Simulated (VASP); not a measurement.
# Si (I4_1/amd) in VASP: further runs, part 2 of 2

VASP 6.6.1. Earlier steps stand in the parts before.

## 4. Single point, PBEsol

INCAR

```
  PREC = Accurate
  ENCUT = 520
  EDIFF = 1E-6
  ISMEAR = 0
  SIGMA = 0.05
  LREAL = F
  LASPH = T
  NELM = 80
  ALGO = Normal
  ISIF = 2
  LWAVE = F
  LCHARG = F
  GGA = PS
  NBANDS = 11
```

KPOINTS

```
regular mesh
0
Gamma
  12 12 12
```

POSCAR

```
Si
1.0
    0.0000000000      2.7526728422      2.6425659285
    2.7526728422      0.0000000000      2.6425659285
    2.7526728422      2.7526728422      0.0000000000
Si
2
Direct
    0.5000000000      0.5000000000      0.5000000000
    0.7500000000      0.7500000000      0.7500000000
```

Potentials or basis: VASP PAW PBE potentials, release 64 (Si).

Launch:

```console
$ cat potpaw_PBE.64/Si/POTCAR > POTCAR
$ mpirun -np 1 vasp_std > vasp.out
```

OUTCAR:

```text
PREC = Accurate
   ENCUT = 520
   EDIFF = 1E-6
   ISMEAR = 0
   LREAL = F
   LASPH = T
   NELM = 80
   ISIF = 2
   GGA = PS

 ion  position               nearest neighbor table
   1  0.500  0.500  0.500-   2 2.35   2 2.35   2 2.35   2 2.35
   2  0.750  0.750  0.750-   1 2.35   1 2.35   1 2.35   1 2.35

  LATTYP: Found a body centered tetragonal cell.
 ALAT       =     3.8928672662
 C/A-ratio  =     1.3576450199

  Lattice vectors:

 A1 = (   0.0000000000,  -2.7526728422,  -2.6425659285)
 A2 = (   0.0000000000,   2.7526728422,  -2.6425659285)
 A3 = (   2.7526728422,   0.0000000000,   2.6425659285)

Analysis of symmetry for initial positions (statically):
=====================================================================
 Subroutine PRICEL returns:
 Original cell was already a primitive cell.

 Routine SETGRP: Setting up the symmetry group for a
 body centered tetragonal supercell.

 Subroutine GETGRP returns: Found 16 space group operations
 (whereof  8 operations were pure point group operations)
 out of a pool of 16 trial point group operations.

The static configuration has the point symmetry D_2d.
 The point group associated with its full space group is D_4h.

Analysis of symmetry for dynamics (positions and initial velocities):
=====================================================================
 Subroutine PRICEL returns:
 Original cell was already a primitive cell.

 Routine SETGRP: Setting up the symmetry group for a
 body centered tetragonal supercell.

 Subroutine GETGRP returns: Found 16 space group operations
 (whereof  8 operations were pure point group operations)
 out of a pool of 16 trial point group operations.

The dynamic configuration has the point symmetry D_2d.
 The point group associated with its full space group is D_4h.

 Subroutine INISYM returns: Found 16 space group operations
 (whereof  8 operations are pure point group operations),
 and found     1 'primitive' translations

----------------------------------------------------------------------------------------

                                     Primitive cell

  volume of cell :      40.0465

  direct lattice vectors                    reciprocal lattice vectors
     0.000000000  2.752672842  2.642565928    -0.181641637  0.181641637  0.189210038
     2.752672842  0.000000000  2.642565928     0.181641637 -0.181641637  0.189210038
     2.752672842  2.752672842  0.000000000     0.181641637  0.181641637 -0.189210038

  length of vectors
     3.815804301  3.815804301  3.892867266     0.319042014  0.319042014  0.319042014

  position of ions in fractional coordinates (direct lattice)
     0.500000000  0.500000000  0.500000000
     0.750000000  0.750000000  0.750000000

  ion indices of the primitive-cell ions
   primitive index   ion index
                 1           1
                 2           2

----------------------------------------------------------------------------------------

 KPOINTS: regular mesh

Automatic generation of k-mesh.
 Grid dimensions read from file:
 generate k-points for:   12   12   12

 Generating k-lattice:

  Cartesian coordinates                     Fractional coordinates (reciprocal lattice)
    -0.015136803  0.015136803  0.015767503     0.083333333 -0.000000000  0.000000000
     0.015136803 -0.015136803  0.015767503    -0.000000000  0.083333333  0.000000000
     0.015136803  0.015136803 -0.015767503     0.000000000  0.000000000  0.083333333

  Length of vectors
     0.026586835  0.026586835  0.026586835

  Shift w.r.t. Gamma in fractional coordinates (k-lattice)
     0.000000000  0.000000000  0.000000000

 Subroutine IBZKPT returns following result:
 ===========================================

 Found    163 irreducible k-points:

 Following reciprocal coordinates:
            Coordinates               Weight
  0.000000  0.000000  0.000000      1.000000
  0.083333  0.000000  0.000000      8.000000
  0.166667 -0.000000  0.000000      8.000000
  0.250000  0.000000  0.000000      8.000000
  0.333333  0.000000  0.000000      8.000000
  0.416667  0.000000  0.000000      8.000000
[... 16 lines left out ...]
  0.500000  0.166667  0.000000      8.000000
 -0.416667  0.166667  0.000000      8.000000
 [... further k-points ...]
   k-points           NKPTS =    163   k-points in BZ     NKDIM =    163   number of bands    NBANDS=     11
   number of dos      NEDOS =    301   number of ions     NIONS =      2
   total plane-waves  NPLWV =  23520
   dimension x,y,z NGX =    28 NGY =   28 NGZ =   30
   dimension x,y,z NGXF=    56 NGYF=   56 NGZF=   60
   ions per type =               2
   NGX,Y,Z   is equivalent  to a cutoff of  12.20, 12.20, 12.81 a.u.
   NGXF,Y,Z  is equivalent  to a cutoff of  24.40, 24.40, 25.62 a.u.
 SYSTEM =  unknown system
   PREC   = accura    normal or accurate (medium, high low for compatibility)
   ISTART =      0    job   : 0-new  1-cont  2-samecut
   ICHARG =      2    charge: 1-file 2-atom 10-const
   ISPIN  =      1    spin polarized calculation?
   LNONCOLLINEAR =      F non collinear calculations
   LSORBIT =      F    spin-orbit coupling
   LASPH  =      T    aspherical Exc in radial PAW
   ENCUT  =  520.0 eV  38.22 Ry    6.18 a.u.   7.09  7.09  7.24*2*pi/ulx,y,z
   NELM   =     80;   NELMIN=  2; NELMDL= -5     # of ELM steps
   EDIFF  = 0.1E-05   stopping-criterion for ELM
   LREAL  =      F    real-space projection
   EDIFFG = 0.1E-04   stopping-criterion for IOM
   NSW    =      0    number of steps for IOM
   IBRION =     -1    ionic relax: 0-MD 1-quasi-New 2-CG
   NFREE  =      0    steps in history (QN), initial steepest desc. (CG)
   ISIF   =      2    stress and relaxation
   ISYM   =      2    0-nonsym 1-usesym 2-fastsym
   POTIM  = 0.5000    time-step for ionic-motion
   TEBEG  =    0.0;   TEEND  =   0.0 temperature during run
   PSTRESS=    0.0 pullay stress
   NELECT =       8.0000    total number of electrons
   NUPDOWN=      -1.0000    fix difference up-down
   EMIN   =  10.00;   EMAX   =-10.00  energy-range for DOS
   EFERMI =   0.00;   METHOD = LEGACY
   ISMEAR =     0;   SIGMA  =   0.05  broadening in eV -4-tet -1-fermi 0-gaus
   EFERMI_NEDOS =   21; number of points for ismear=-14 and -15
   IALGO  =     38    algorithm
   IMIX   =      4    mixing-type and parameters
     AMIX     =   0.40;   BMIX     =  1.00
     AMIX_MAG =   1.60;   BMIX_MAG =  1.00
  volume/ion in A,a.u.               =      20.02       135.12
  Fermi-wavevector in a.u.,A,eV,Ry     =   0.957010  1.808487 12.461143  0.915868
  Thomas-Fermi vector in A             =   2.085990
   LORBIT       =      0    0 simple, 1 ext, 2 COOP (PROOUT), +10 PAW based schemes
   GGA     = PS    functional components
   LHFCALC =     F    Hartree Fock is set to
   AEXX    =    0.0000 exact exchange contribution
   IVDW    =     0    specifies the selected vdW correction
   LEPSILON=     F    determine dielectric tensor
   LRPA    =     F    only Hartree local field effects (RPA)
 non-spin polarized calculation
 Gauss-broadening in eV      SIGMA  =   0.05
  energy-cutoff  :      520.00
  volume of cell :       40.05
 maximum number of plane-waves:      1098
   NGX = 15   NGY = 15   NGZ = 15

 number of electron       8.0000000 magnetization

 Free energy of the ion-electron system (eV)
  ---------------------------------------------------
  ext. energy  EPLUGINS =         0.00000000
  ---------------------------------------------------
  free energy    TOTEN  =       -11.48074857 eV

  energy without entropy =      -11.48070812  energy(sigma->0) =      -11.48072835

 E-fermi :   5.9788     XC(G=0):  -9.5551

 val. band max:        5.9736315552   @ k =   0.0000   0.0000   0.0000
 cond. band min:       6.0059632092   @ k =   0.4167   0.4167   0.0000
 fundamental gap:      0.0323316540
 Fermi energy:         5.9787847355

 k-point     1 :       0.0000    0.0000    0.0000
  band No.  band energies     occupation
      1      -6.1988      2.00000
      2       5.7007      2.00000
      3       5.7007      2.00000
      4       5.9736      1.11588
      5       8.2182      0.00000
      6       8.3647      0.00000
      7       8.3647      0.00000
      8       9.0931      0.00000
      9      13.1120      0.00000
     10      13.5020      0.00000
     11      13.8250      0.00000
[... 309 lines left out ...]
 k-point    24 :      -0.4167    0.1667    0.0000
  band No.  band energies     occupation
      1      -3.5809      2.00000
      2      -0.9724      2.00000
      3       2.9511      2.00000
      4       3.9840      2.00000
      5       7.6676      0.00000
      6       9.9863      0.00000
      7      10.0130      0.00000
      8      13.3320      0.00000
      9      14.3526      0.00000
     10      14.6044      0.00000
     11      17.0441      0.00000

 [... further k-points ...]
[... 5 lines left out ...]
  --------------------------------------------------------------------------------------
  -------------------------------------------------------------------------------------
  Total       -0.2468406     -0.2468406      0.6376466      0.0000000      0.0000000      0.0000000
  in kB       -9.8755679     -9.8755679     25.5108894      0.0000000      0.0000000      0.0000000
  external PRESSURE =       1.9199179 kB  Pullay stress =       0.0000000 kB

 VOLUME and BASIS-vectors are now :
 -----------------------------------------------------------------------------
  energy-cutoff  :      520.00
  volume of cell :       40.05
      direct lattice vectors                 reciprocal lattice vectors
     0.000000000  2.752672842  2.642565928    -0.181641637  0.181641637  0.189210038
     2.752672842  0.000000000  2.642565928     0.181641637 -0.181641637  0.189210038
     2.752672842  2.752672842  0.000000000     0.181641637  0.181641637 -0.189210038

 POSITION                                       TOTAL-FORCE (eV/Angst)
 -----------------------------------------------------------------------------------
      2.75267      2.75267      2.64257         0.000000      0.000000      0.000000
      4.12901      4.12901      3.96385        -0.000000     -0.000000     -0.000000
 -----------------------------------------------------------------------------------
    total drift:                                0.000000      0.000000     -0.000000

  FREE ENERGIE OF THE ION-ELECTRON SYSTEM (eV)
  ---------------------------------------------------
  free  energy   TOTEN  =       -11.4807485723 eV

  energy  without entropy=      -11.4807081223  energy(sigma->0) =      -11.48072835
```

Wall time 31 s (1 thread of Intel Xeon 6975P-C, shared host); peak memory 0.19 GiB.

What came out:

```yaml
Free_energy: -11.4807 eV
Pressure: 0.2 GPa
Band_gap_on_the_k_mesh: 0.03 eV, indirect (least direct gap 2.24 eV)
```

Caveat: the PAW data sets were made with another functional, which shifts forces and pressure a little. A k mesh can miss the band edges.

## 5. The runs side by side

| cell | gap on the mesh (eV) | pressure (GPa) |
| --- | --- | --- |
| a = 3.739, b = 3.739, c = 4.433 Å, angles 53.6, 53.6, 72.7°, 2 atoms | none | -6.7 |
| a = 4.277, b = 4.277, c = 3.355 Å, angles 66.9, 66.9, 46.2°, 2 atoms | none | -5.3 |
| a = 3.816, b = 3.816, c = 3.893 Å, angles 59.3, 59.3, 61.3°, 2 atoms | 0.03 | 0.2 |

Alike in all rows: task single point; level PBEsol; potentials or basis VASP PAW PBE potentials, release 64 (Si); no spin polarisation; k mesh 12 × 12 × 12; cutoff (eV) 520; smearing gaussian 0.05 eV.

Caveats: the PAW data sets were made with another functional, which shifts forces and pressure a little.

Absolute energies hang on the potentials; compare differences alone.
